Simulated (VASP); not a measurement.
# BeTe (F-43m) in VASP: settings compared

The runs below take BeTe through relaxation of cell and atoms, single point, with PBE, LDA.

All numbers are computed with VASP 6.6.1; they aren't measurements. Logs are shortened: lines on timing, memory, paths and dates and some standing lists are left out, and cuts for length are marked.

## Step 1: The cell of the first run

Symmetry: F-43m, No. 216, cubic system. The conventional cell has a = 5.663 Å, b = 5.663 Å, c = 5.663 Å, α = 90.00°, β = 90.00°, γ = 90.00°. Be (site symmetry -43m) has 4 Te at 2.45 Å within 3.2 Å. Within 3.2 Å of Te (site symmetry -43m) lie 4 Be at 2.45 Å.

## Step 2: Relaxation of cell and atoms, PBE

INCAR reads:

```
SYSTEM = BeTe
  PREC = Accurate
  ENCUT = 600
  EDIFF = 1E-7
  ISMEAR = 0
  SIGMA = 0.02
  LREAL = .False.
  LASPH = .True.
  NELM = 100
  ALGO = Normal
  ISIF = 3
  LWAVE = .False.
  LCHARG = .False.
  GGA = PE
  IBRION = 2
  NSW = 80
  EDIFFG = -0.005
```

KPOINTS reads:

```
Automatic mesh
0
Gamma
  8 8 8
  0 0 0
```

POSCAR reads:

```
BeTe
1.0
    0.0000000000      2.8314587876      2.8314587876
    2.8314587876      0.0000000000      2.8314587876
    2.8314587876      2.8314587876      0.0000000000
Be Te
1 1
Direct
    0.0000000000      0.0000000000      0.0000000000
    0.7500000000      0.7500000000      0.7500000000
```

Potentials or basis: VASP PAW PBE potentials, release 64 (Be, Te).

Launch:

```bash
$ cat potpaw_PBE.64/Be/POTCAR potpaw_PBE.64/Te/POTCAR > POTCAR
$ mpirun -np 1 vasp_std > vasp.out
```

OUTCAR:

```text
SYSTEM = BeTe
   PREC = Accurate
   ENCUT = 600
   EDIFF = 1E-7
   ISMEAR = 0
   LREAL = .False.
   LASPH = .True.
   NELM = 100
   ISIF = 3
   GGA = PE
   IBRION = 2
   NSW = 80
   EDIFFG = -0.005

 ion  position               nearest neighbor table
   1  0.000  0.000  0.000-   2 2.45   2 2.45   2 2.45   2 2.45
   2  0.750  0.750  0.750-   1 2.45   1 2.45   1 2.45   1 2.45

  LATTYP: Found a face centered cubic cell.
 ALAT       =     5.6629175752

  Lattice vectors:

 A1 = (   0.0000000000,   2.8314587876,   2.8314587876)
 A2 = (   2.8314587876,   0.0000000000,   2.8314587876)
 A3 = (   2.8314587876,   2.8314587876,   0.0000000000)

Analysis of symmetry for initial positions (statically):
=====================================================================
 Subroutine PRICEL returns:
 Original cell was already a primitive cell.

 Routine SETGRP: Setting up the symmetry group for a
 face centered cubic supercell.

 Subroutine GETGRP returns: Found 24 space group operations
 (whereof 24 operations were pure point group operations)
 out of a pool of 48 trial point group operations.

The static configuration has the point symmetry T_d .

Analysis of symmetry for dynamics (positions and initial velocities):
=====================================================================
 Subroutine PRICEL returns:
 Original cell was already a primitive cell.

 Routine SETGRP: Setting up the symmetry group for a
 face centered cubic supercell.

 Subroutine GETGRP returns: Found 24 space group operations
 (whereof 24 operations were pure point group operations)
 out of a pool of 48 trial point group operations.

The dynamic configuration has the point symmetry T_d .

 Subroutine INISYM returns: Found 24 space group operations
 (whereof 24 operations are pure point group operations),
 and found     1 'primitive' translations

----------------------------------------------------------------------------------------

                                     Primitive cell

  volume of cell :      45.4005

  direct lattice vectors                    reciprocal lattice vectors
     0.000000000  2.831458788  2.831458788    -0.176587419  0.176587419  0.176587419
     2.831458788  0.000000000  2.831458788     0.176587419 -0.176587419  0.176587419
     2.831458788  2.831458788  0.000000000     0.176587419  0.176587419 -0.176587419

  length of vectors
     4.004287419  4.004287419  4.004287419     0.305858382  0.305858382  0.305858382

  position of ions in fractional coordinates (direct lattice)
     0.000000000  0.000000000  0.000000000
     0.750000000  0.750000000  0.750000000

  ion indices of the primitive-cell ions
   primitive index   ion index
                 1           1
                 2           2

----------------------------------------------------------------------------------------

 KPOINTS: Automatic mesh

Automatic generation of k-mesh.
 Grid dimensions read from file:
 generate k-points for:    8    8    8

 Generating k-lattice:

  Cartesian coordinates                     Fractional coordinates (reciprocal lattice)
    -0.022073427  0.022073427  0.022073427     0.125000000  0.000000000  0.000000000
     0.022073427 -0.022073427  0.022073427     0.000000000  0.125000000  0.000000000
     0.022073427  0.022073427 -0.022073427     0.000000000  0.000000000  0.125000000

  Length of vectors
     0.038232298  0.038232298  0.038232298

  Shift w.r.t. Gamma in fractional coordinates (k-lattice)
     0.000000000  0.000000000  0.000000000

 Subroutine IBZKPT returns following result:
 ===========================================

 Found     29 irreducible k-points:
[... 52 lines left out ...]
   ISIF   =      3    stress and relaxation
   ISYM   =      2    0-nonsym 1-usesym 2-fastsym
   POTIM  = 0.5000    time-step for ionic-motion
   TEBEG  =    0.0;   TEEND  =   0.0 temperature during run
   PSTRESS=    0.0 pullay stress
   NELECT =       8.0000    total number of electrons
   NUPDOWN=      -1.0000    fix difference up-down
   EMIN   =  10.00;   EMAX   =-10.00  energy-range for DOS
   EFERMI =   0.00;   METHOD = LEGACY
   ISMEAR =     0;   SIGMA  =   0.02  broadening in eV -4-tet -1-fermi 0-gaus
   EFERMI_NEDOS =   21; number of points for ismear=-14 and -15
   IALGO  =     38    algorithm
   IMIX   =      4    mixing-type and parameters
     AMIX     =   0.40;   BMIX     =  1.00
     AMIX_MAG =   1.60;   BMIX_MAG =  1.00
  volume/ion in A,a.u.               =      22.70       153.19
  Fermi-wavevector in a.u.,A,eV,Ry     =   0.917807  1.734403 11.461129  0.842369
  Thomas-Fermi vector in A             =   2.042817
   LORBIT       =      0    0 simple, 1 ext, 2 COOP (PROOUT), +10 PAW based schemes
   GGA     = PE    functional components
   LHFCALC =     F    Hartree Fock is set to
   AEXX    =    0.0000 exact exchange contribution
   IVDW    =     0    specifies the selected vdW correction
   LEPSILON=     F    determine dielectric tensor
   LRPA    =     F    only Hartree local field effects (RPA)
 conjugate gradient relaxation of ions
 non-spin polarized calculation
 Gauss-broadening in eV      SIGMA  =   0.02
  energy-cutoff  :      600.00
  volume of cell :       45.40
 maximum number of plane-waves:      1540
   NGX = 15   NGY = 15   NGZ = 15

--------------------------------------- Ionic step        1  -------------------------------------------

 number of electron       8.0000000 magnetization

 Free energy of the ion-electron system (eV)
  ---------------------------------------------------
  ext. energy  EPLUGINS =         0.00000000
  ---------------------------------------------------
  free energy    TOTEN  =        -7.62447671 eV

  energy without entropy =       -7.62447671  energy(sigma->0) =       -7.62447671

------------------------ aborting loop because EDIFF is reached ----------------------------------------

  FORCE on cell =-STRESS in cart. coord.  units (eV):
  Direction    XX          YY          ZZ          XY          YZ          ZX
  --------------------------------------------------------------------------------------
  -------------------------------------------------------------------------------------
  Total        0.0466273      0.0466273      0.0466273      0.0000000      0.0000000      0.0000000
  in kB        1.6454723      1.6454723      1.6454723      0.0000000      0.0000000      0.0000000
  external PRESSURE =       1.6454723 kB  Pullay stress =       0.0000000 kB

 VOLUME and BASIS-vectors are now :
 -----------------------------------------------------------------------------
  energy-cutoff  :      600.00
  volume of cell :       45.40
      direct lattice vectors                 reciprocal lattice vectors
     0.000000000  2.831458788  2.831458788    -0.176587419  0.176587419  0.176587419
     2.831458788  0.000000000  2.831458788     0.176587419 -0.176587419  0.176587419
     2.831458788  2.831458788  0.000000000     0.176587419  0.176587419 -0.176587419

 POSITION                                       TOTAL-FORCE (eV/Angst)
 -----------------------------------------------------------------------------------
      0.00000      0.00000      0.00000         0.000000      0.000000      0.000000
      4.24719      4.24719      4.24719        -0.000000     -0.000000     -0.000000
 -----------------------------------------------------------------------------------
    total drift:                               -0.000000     -0.000000     -0.000000

  FREE ENERGIE OF THE ION-ELECTRON SYSTEM (eV)
  ---------------------------------------------------
  free  energy   TOTEN  =        -7.6244767073 eV

  energy  without entropy=       -7.6244767073  energy(sigma->0) =       -7.62447671

--------------------------------------- Ionic step        2  -------------------------------------------

 number of electron       8.0000000 magnetization

 Free energy of the ion-electron system (eV)
  ---------------------------------------------------
  ext. energy  EPLUGINS =         0.00000000
  ---------------------------------------------------
  free energy    TOTEN  =        -7.62453849 eV

  energy without entropy =       -7.62453849  energy(sigma->0) =       -7.62453849

 E-fermi :   4.9579     XC(G=0):  -8.9774

 val. band max:        4.8767116503   @ k =   0.0000   0.0000   0.0000
 cond. band min:       6.8982529989   @ k =   0.5000   0.5000   0.0000
 fundamental gap:      2.0215413486
 Fermi energy:         4.9578682553

 k-point     1 :       0.0000    0.0000    0.0000
  band No.  band energies     occupation
      1      -7.2914      2.00000
      2       4.8767      2.00000
      3       4.8767      2.00000
      4       4.8767      2.00000
      5       8.5024      0.00000
      6       8.5024      0.00000
      7       8.5024      0.00000
      8       8.5545      0.00000
[... 243 lines left out ...]
 k-point    24 :      -0.3750    0.2500    0.1250
  band No.  band energies     occupation
      1      -5.7648      2.00000
      2      -0.1289      2.00000
      3       2.0515      2.00000
      4       3.0286      2.00000
      5       9.0569      0.00000
      6       9.2660      0.00000
      7      11.4814      0.00000
      8      12.5630      0.00000

 [... further k-points ...]

------------------------ aborting loop because EDIFF is reached ----------------------------------------

  FORCE on cell =-STRESS in cart. coord.  units (eV):
  Direction    XX          YY          ZZ          XY          YZ          ZX
  --------------------------------------------------------------------------------------
  -------------------------------------------------------------------------------------
  Total       -0.0076246     -0.0076246     -0.0076246      0.0000000     -0.0000000     -0.0000000
  in kB       -0.2681636     -0.2681636     -0.2681636      0.0000000     -0.0000000     -0.0000000
  external PRESSURE =      -0.2681636 kB  Pullay stress =       0.0000000 kB

 VOLUME and BASIS-vectors are now :
 -----------------------------------------------------------------------------
  energy-cutoff  :      600.00
  volume of cell :       45.55
      direct lattice vectors                 reciprocal lattice vectors
    -0.000000000  2.834643368  2.834643368    -0.176389032  0.176389032  0.176389032
     2.834643368 -0.000000000  2.834643368     0.176389032 -0.176389032  0.176389032
     2.834643368  2.834643368  0.000000000     0.176389032  0.176389032 -0.176389032

 POSITION                                       TOTAL-FORCE (eV/Angst)
 -----------------------------------------------------------------------------------
      0.00000      0.00000      0.00000        -0.000000      0.000000      0.000000
      4.25197      4.25197      4.25197         0.000000     -0.000000     -0.000000
 -----------------------------------------------------------------------------------
    total drift:                               -0.000000     -0.000000     -0.000000

  FREE ENERGIE OF THE ION-ELECTRON SYSTEM (eV)
  ---------------------------------------------------
  free  energy   TOTEN  =        -7.6245384912 eV

  energy  without entropy=       -7.6245384912  energy(sigma->0) =       -7.62453849

 reached required accuracy - stopping structural energy minimisation
```

Wall time 34 s (1 thread of Intel Xeon 8259CL, shared host); peak memory 0.18 GiB.

Results:

```
Free energy                           : -7.6245 eV
Relaxed volume                        : 22.78 Å³/atom
Relaxed cell                          : a = 4.009 Å, b = 4.009 Å, c = 4.009 Å, α = 60.00°, β = 60.00°, γ = 60.00°
Space group after relaxing (to 0.1 Å) : F-43m (No. 216)
Energy gained by relaxing             : 0.0 meV/atom
Ionic steps                           : 2
Pressure after relaxing               : 0.0 GPa
Band gap on the k mesh                : 2.02 eV (least direct gap 3.63 eV)
```

Final structure:
```yaml
crystal:
  lattice:
    - [0.00000, 2.83464, 2.83464]
    - [2.83464, 0.00000, 2.83464]
    - [2.83464, 2.83464, 0.00000]
  atoms:
    - { symbol: Be, position: [0.00000, 0.00000, 0.00000] }
    - { symbol: Te, position: [0.75000, 0.75000, 0.75000] }
```

Levels at points of the mesh, in eV from the valence-band top:
```
           k point  band 1  band 2  band 3  band 4  band 5  band 6  band 7  band 8
(0.00, 0.00, 0.00)  -12.17    0.00    0.00    0.00    3.63    3.63    3.63    3.68
(0.50, 0.00, 0.00)  -10.87   -5.41   -1.10   -1.10    3.02    4.60    4.60    7.82
(0.50, 0.50, 0.00)  -10.40   -5.01   -2.57   -2.57    2.02    2.69    9.58    9.58
```

Caveat: spin-orbit coupling is left out, which moves the levels of the heavy elements. A k mesh can miss the band edges.

## Step 3: Single point, LDA

This run uses another cell than the first one, of 21.43 Å³/atom.

INCAR reads:

```
ALGO = Normal
EDIFF = 1E-7
ENCUT = 520
GGA = CA
ISIF = 2
ISMEAR = 0
LASPH = True
LCHARG = False
LREAL = False
LWAVE = False
NBANDS = 11
NELM = 60
PREC = Accurate
SIGMA = 0.02
```

KPOINTS reads:

```
k-points
0
Gamma
  8 8 8
```

POSCAR reads:

```
BeTe
1.0
    0.0000000000      2.7774298142      2.7774298142
    2.7774298142      0.0000000000      2.7774298142
    2.7774298142      2.7774298142      0.0000000000
Be Te
1 1
Direct
    0.0000000000      0.0000000000      0.0000000000
    0.7500000000      0.7500000000      0.7500000000
```

Potentials or basis: VASP PAW LDA potentials, release 64 (Be, Te).

Launch:

```bash
$ cat potpaw_LDA.64/Be/POTCAR potpaw_LDA.64/Te/POTCAR > POTCAR
$ mpirun -np 1 vasp_std > vasp.out
```

Run time: 24 s. Hardware: 1 thread of Intel Xeon 8259CL, shared host; peak memory 0.15 GiB.

It converged, with:

```yaml
Free_energy: -8.7265 eV
Pressure: 0.3 GPa
Band_gap_on_the_k_mesh: 1.77 eV (least direct gap 3.55 eV)
```

Levels at points of the mesh, in eV from the valence-band top:
```csv
k point,band 1,band 2,band 3,band 4,band 5,band 6,band 7,band 8
"(0.00, 0.00, 0.00)",-12.60,0.00,0.00,0.00,3.55,3.55,3.55,4.03
"(0.50, 0.00, 0.00)",-11.16,-5.80,-1.20,-1.20,3.17,4.54,4.54,7.63
"(0.50, 0.50, 0.00)",-10.63,-5.30,-2.80,-2.80,1.77,2.59,9.86,9.86
```

Caveat: spin-orbit coupling is left out, which moves the levels of the heavy elements. A k mesh can miss the band edges.

## Step 4: Relaxation of cell and atoms, LDA

INCAR reads:

```
SYSTEM = BeTe
  ALGO = Normal
  EDIFF = 1E-7
  EDIFFG = -0.005
  ENCUT = 600
  GGA = CA
  IBRION = 2
  ISIF = 3
  ISMEAR = 0
  LASPH = .TRUE.
  LCHARG = .FALSE.
  LREAL = .FALSE.
  LWAVE = .FALSE.
  NELM = 60
  NSW = 80
  PREC = Accurate
  SIGMA = 0.02
```

KPOINTS reads:

```
k-points
0
G
  8 8 8
  0 0 0
```

POSCAR reads:

```
BeTe
1.0
    0.0000000000      2.8314587876      2.8314587876
    2.8314587876      0.0000000000      2.8314587876
    2.8314587876      2.8314587876      0.0000000000
Be Te
1 1
Direct
    0.0000000000      0.0000000000      0.0000000000
    0.7500000000      0.7500000000      0.7500000000
```

Launch:

```bash
$ cat potpaw_LDA.64/Be/POTCAR potpaw_LDA.64/Te/POTCAR > POTCAR
$ mpirun -np 1 vasp_std > vasp.out
```

It took 39 s on 1 thread of Intel Xeon 8259CL, shared host; peak memory 0.16 GiB.

The run converged. Its results:

| Property | Result |
| --- | --- |
| Free energy | -8.7268 eV |
| Relaxed volume | 21.51 Å³/atom |
| Relaxed cell | a = 3.933 Å, b = 3.933 Å, c = 3.933 Å, α = 60.00°, β = 60.00°, γ = 60.00° |
| Space group after relaxing (to 0.1 Å) | F-43m (No. 216) |
| Energy gained by relaxing | 11.9 meV/atom |
| Ionic steps | 3 |
| Pressure after relaxing | 0.0 GPa |
| Band gap on the k mesh | 1.78 eV (least direct gap 3.55 eV) |

The path:
```csv
step,energy change (eV),largest force (eV/Å),pressure (GPa),volume (Å³)
1,0.0000,0.0000,-3.08,45.40
2,-0.0230,0.0000,0.65,42.59
3,-0.0239,0.0000,0.01,43.02
```

Final structure:
```
CELL_PARAMETERS angstrom
0.00000 2.78106 2.78106
2.78106 0.00000 2.78106
2.78106 2.78106 0.00000
ATOMIC_POSITIONS crystal
Be 0.00000 0.00000 0.00000
Te 0.75000 0.75000 0.75000
```

Levels at points of the mesh, in eV from the valence-band top:
```
           k point  band 2  band 3  band 4  band 5  band 6  band 7
(0.00, 0.00, 0.00)    0.00    0.00    0.00    3.55    3.55    3.55
(0.50, 0.00, 0.00)   -5.78   -1.19   -1.19    3.15    4.54    4.54
(0.50, 0.50, 0.00)   -5.28   -2.79   -2.79    1.78    2.60    9.83
```

Caveat: spin-orbit coupling is left out, which moves the levels of the heavy elements. A k mesh can miss the band edges.

## Step 5: Overview

```csv
task,level,potentials or basis,cell,cutoff (eV),gap on the mesh (eV),pressure (GPa),relaxed volume (Å³/atom)
relaxation of cell and atoms,PBE,"VASP PAW PBE potentials, release 64 (Be, Te)","relaxed from a = 4.004 Å, angles 60.0°, 2 atoms",600,2.02,0.0,22.78
single point,LDA,"VASP PAW LDA potentials, release 64 (Be, Te)","a = 3.928 Å, angles 60.0°, 2 atoms",520,1.77,0.3,-
relaxation of cell and atoms,LDA,"VASP PAW LDA potentials, release 64 (Be, Te)","relaxed from a = 4.004 Å, angles 60.0°, 2 atoms",600,1.78,0.0,21.51
```

Alike in all rows: no spin polarisation; k mesh 8 × 8 × 8; smearing gaussian 0.02 eV.

Caveats: spin-orbit coupling is left out, which moves the levels of the heavy elements.

Total energies depend on the potentials used, so only differences within one code and one set of settings carry meaning.
